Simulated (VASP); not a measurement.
# YbMg2Bi2 (P-3m1) in VASP: single point with LDA

Aim: the single point of YbMg2Bi2 with LDA.

Program: VASP 6.6.1. These are calculated values, not measurements. Logs are shortened: lines on timing, memory, paths and dates and some standing lists are left out, and cuts for length are marked.

### 1 The cell of the first run

It takes space group P-3m1 (No. 164, trigonal). The conventional cell has a = 4.726 Å, b = 4.726 Å, c = 7.645 Å, α = 90.00°, β = 90.00°, γ = 120.00°. Yb (site symmetry -3m) has 6 Bi at 3.29 Å and 6 Mg at 3.93 Å within 4.3 Å. Within 4.0 Å of Mg (site symmetry 3m) lie 4 Bi at 2.90 to 2.98 Å and 3 Mg at 3.38 Å and 3 Yb at 3.93 Å. Within 3.8 Å of Bi (site symmetry 3m) lie 4 Mg at 2.90 to 2.98 Å and 3 Yb at 3.29 Å.

### 2 Single point, LDA

Input file INCAR:

```
ALGO = Normal
EDIFF = 1E-6
ENCUT = 600
GGA = CA
GGA_COMPAT = False
ISIF = 2
ISMEAR = -1
LASPH = True
LCHARG = False
LMAXMIX = 6
LREAL = False
LWAVE = False
NBANDS = 37
NELM = 200
PREC = Accurate
SIGMA = 0.1
```

Input file KPOINTS:

```
k-points
0
Gamma
  6 6 4
```

Input file POSCAR:

```
YbMg2Bi2
1.0
    4.7258000000      0.0000000000      0.0000000000
   -2.3629000000      4.0926628532      0.0000000000
    0.0000000000      0.0000000000      7.6453000000
Yb Mg Bi
1 2 2
Direct
    0.0000000000      0.0000000000      0.0000000000
    0.6666666667      0.3333333333      0.6308000000
    0.3333333333      0.6666666667      0.3692000000
    0.6666666667      0.3333333333      0.2411900000
    0.3333333333      0.6666666667      0.7588100000
```

Potentials or basis: VASP PAW PBE potentials, release 64 (Yb, Mg, Bi_d).

Command:

```console
cat potpaw_PBE.64/Yb/POTCAR potpaw_PBE.64/Mg/POTCAR potpaw_PBE.64/Bi_d/POTCAR > POTCAR
mpirun -np 1 vasp_std > vasp.out
```

OUTCAR:

```text
EDIFF = 1E-6
   ENCUT = 600
   GGA = CA
   ISIF = 2
   ISMEAR = -1
   LASPH = True
   LREAL = False
   NELM = 200
   PREC = Accurate

 ion  position               nearest neighbor table
   1  0.000  0.000  0.000-   4 3.29   5 3.29   5 3.29   4 3.29   4 3.29   5 3.29
   2  0.667  0.333  0.631-   5 2.90   5 2.90   5 2.90   4 2.98   3 3.38   3 3.38   3 3.38
   3  0.333  0.667  0.369-   4 2.90   4 2.90   4 2.90   5 2.98   2 3.38   2 3.38   2 3.38
   4  0.667  0.333  0.241-   3 2.90   3 2.90   3 2.90   2 2.98   1 3.29   1 3.29   1 3.29
   5  0.333  0.667  0.759-   2 2.90   2 2.90   2 2.90   3 2.98   1 3.29   1 3.29   1 3.29

  LATTYP: Found a hexagonal cell.
 ALAT       =     4.7258000000
 C/A-ratio  =     1.6177790004

  Lattice vectors:

 A1 = (   4.7258000000,   0.0000000000,   0.0000000000)
 A2 = (  -2.3629000000,   4.0926628532,   0.0000000000)
 A3 = (   0.0000000000,   0.0000000000,   7.6453000000)

Analysis of symmetry for initial positions (statically):
=====================================================================
 Subroutine PRICEL returns:
 Original cell was already a primitive cell.

 Routine SETGRP: Setting up the symmetry group for a
 hexagonal supercell.

 Subroutine GETGRP returns: Found 12 space group operations
 (whereof 12 operations were pure point group operations)
 out of a pool of 24 trial point group operations.

The static configuration has the point symmetry D_3d.

Analysis of symmetry for dynamics (positions and initial velocities):
=====================================================================
 Subroutine PRICEL returns:
 Original cell was already a primitive cell.

 Routine SETGRP: Setting up the symmetry group for a
 hexagonal supercell.

 Subroutine GETGRP returns: Found 12 space group operations
 (whereof 12 operations were pure point group operations)
 out of a pool of 24 trial point group operations.

The dynamic configuration has the point symmetry D_3d.

 Subroutine INISYM returns: Found 12 space group operations
 (whereof 12 operations are pure point group operations),
 and found     1 'primitive' translations

----------------------------------------------------------------------------------------

                                     Primitive cell

  volume of cell :     147.8686
[... 91 lines left out ...]
   LASPH  =      T    aspherical Exc in radial PAW
   ENCUT  =  600.0 eV  44.10 Ry    6.64 a.u.   9.44  9.44 15.27*2*pi/ulx,y,z
   NELM   =    200;   NELMIN=  2; NELMDL= -5     # of ELM steps
   EDIFF  = 0.1E-05   stopping-criterion for ELM
   LREAL  =      F    real-space projection
   EDIFFG = 0.1E-04   stopping-criterion for IOM
   NSW    =      0    number of steps for IOM
   IBRION =     -1    ionic relax: 0-MD 1-quasi-New 2-CG
   NFREE  =      0    steps in history (QN), initial steepest desc. (CG)
   ISIF   =      2    stress and relaxation
   ISYM   =      2    0-nonsym 1-usesym 2-fastsym
   POTIM  = 0.5000    time-step for ionic-motion
   TEBEG  =    0.0;   TEEND  =   0.0 temperature during run
   PSTRESS=    0.0 pullay stress
   NELECT =      58.0000    total number of electrons
   NUPDOWN=      -1.0000    fix difference up-down
   EMIN   =  10.00;   EMAX   =-10.00  energy-range for DOS
   EFERMI =   0.00;   METHOD = LEGACY
   ISMEAR =    -1;   SIGMA  =   0.10  broadening in eV -4-tet -1-fermi 0-gaus
   EFERMI_NEDOS =   21; number of points for ismear=-14 and -15
   IALGO  =     38    algorithm
   IMIX   =      4    mixing-type and parameters
     AMIX     =   0.40;   BMIX     =  1.00
     AMIX_MAG =   1.60;   BMIX_MAG =  1.00
  volume/ion in A,a.u.               =      29.57       199.57
  Fermi-wavevector in a.u.,A,eV,Ry     =   1.198374  2.264598 19.539315  1.436099
  Thomas-Fermi vector in A             =   2.334264
   LORBIT       =      0    0 simple, 1 ext, 2 COOP (PROOUT), +10 PAW based schemes
   GGA     = CA    functional components
   LHFCALC =     F    Hartree Fock is set to
   AEXX    =    0.0000 exact exchange contribution
   IVDW    =     0    specifies the selected vdW correction
   LEPSILON=     F    determine dielectric tensor
   LRPA    =     F    only Hartree local field effects (RPA)
 non-spin polarized calculation
  energy-cutoff  :      600.00
  volume of cell :      147.87
 maximum number of plane-waves:      4966
 NGX is ok and might be reduce to    40
   NGX = 19   NGY = 19   NGZ = 31

 number of electron      58.0000012 magnetization

 Free energy of the ion-electron system (eV)
  ---------------------------------------------------
  ext. energy  EPLUGINS =         0.00000000
  ---------------------------------------------------
  free energy    TOTEN  =       -19.62605082 eV

  energy without entropy =      -19.55064663  energy(sigma->0) =      -19.58834872

 E-fermi :   4.4806     XC(G=0):  -9.4386

 val. band max:        4.3495027796   @ k =   0.5000   0.0000   0.0000
 cond. band min:       4.5451060633   @ k =   0.5000   0.0000   0.2500
 fundamental gap:      0.1956032837
 Fermi energy:         4.4806289467

 k-point     1 :       0.0000    0.0000    0.0000
  band No.  band energies     occupation
      1     -47.2507      2.00000
      2     -19.8539      2.00000
      3     -19.8464      2.00000
      4     -19.8464      2.00000
      5     -18.0482      2.00000
      6     -18.0482      2.00000
[... 949 lines left out ...]
     36       8.2613      0.00000
     37       8.2647      0.00000

------------------------ aborting loop because EDIFF is reached ----------------------------------------

  FORCE on cell =-STRESS in cart. coord.  units (eV):
  Direction    XX          YY          ZZ          XY          YZ          ZX
  --------------------------------------------------------------------------------------
  -------------------------------------------------------------------------------------
  Total       -1.6599810     -1.6599810     -2.4334546      0.0000000      0.0000000      0.0000000
  in kB      -17.9861351    -17.9861351    -26.3668342      0.0000000      0.0000000      0.0000000
  external PRESSURE =     -20.7797015 kB  Pullay stress =       0.0000000 kB

 VOLUME and BASIS-vectors are now :
 -----------------------------------------------------------------------------
  energy-cutoff  :      600.00
  volume of cell :      147.87
      direct lattice vectors                 reciprocal lattice vectors
     4.725800000  0.000000000  0.000000000     0.211604384  0.122169848  0.000000000
    -2.362900000  4.092662853  0.000000000     0.000000000  0.244339697  0.000000000
     0.000000000  0.000000000  7.645300000     0.000000000  0.000000000  0.130799315

 POSITION                                       TOTAL-FORCE (eV/Angst)
 -----------------------------------------------------------------------------------
      0.00000      0.00000      0.00000        -0.000000      0.000000      0.000000
      2.36290      1.36422      4.82266        -0.000000      0.000000      0.028014
     -0.00000      2.72844      2.82264         0.000000     -0.000000     -0.028014
      2.36290      1.36422      1.84397         0.000000      0.000000     -0.197916
     -0.00000      2.72844      5.80133        -0.000000      0.000000      0.197916
 -----------------------------------------------------------------------------------
    total drift:                               -0.000000     -0.000000     -0.000000

  FREE ENERGIE OF THE ION-ELECTRON SYSTEM (eV)
  ---------------------------------------------------
  free  energy   TOTEN  =       -19.6260508185 eV

  energy  without entropy=      -19.5506466277  energy(sigma->0) =      -19.58834872
```

OSZICAR:

```text
N       E                     dE             d eps       ncg     rms          rms(c)
DAV:   1     0.571202783427E+03    0.57120E+03   -0.26744E+04  2662   0.859E+03
DAV:   2     0.797047549213E+02   -0.49150E+03   -0.47559E+03  2554   0.117E+03
DAV:   3    -0.963165384386E+01   -0.89336E+02   -0.87980E+02  2482   0.256E+02
[... 50 lines left out ...]
DAV:  54    -0.196261006377E+02   -0.29569E-05   -0.11583E-06  1250   0.510E-02    0.134E-01
DAV:  55    -0.196260962608E+02    0.43769E-05   -0.97593E-07  1354   0.434E-02    0.917E-02
DAV:  56    -0.196260536970E+02    0.42564E-04   -0.51541E-05  1785   0.558E-01    0.147E-01
DAV:  57    -0.196260511471E+02    0.25499E-05   -0.74002E-06  2451   0.135E-01    0.118E-01
DAV:  58    -0.196260508185E+02    0.32858E-06   -0.61014E-07  1123   0.494E-02
   1 F= -.19626051E+02 E0= -.19588349E+02  d E =-.754042E-01
```

Wall time 17 min (1 thread of AMD EPYC 7R43 (Zen 3), shared host); peak memory 0.31 GiB.

What came out:

| Quantity | Value |
| --- | --- |
| Free energy | -19.6261 eV |
| Pressure | -2.1 GPa |
| Largest force | 0.198 eV/Å |

Forces on the atoms (eV/Å):
```
Yb   0.000  0.000  0.000
Mg   0.000  0.000  0.028
Mg   0.000  0.000 -0.028
Bi   0.000  0.000 -0.198
Bi   0.000  0.000  0.198
```

Caveat: the PAW data sets were made with another functional, which shifts forces and pressure a little; spin-orbit coupling is left out, which moves the levels of the heavy elements. Spin polarisation is off, so any magnetic state and its effect on volume and gap are missing.
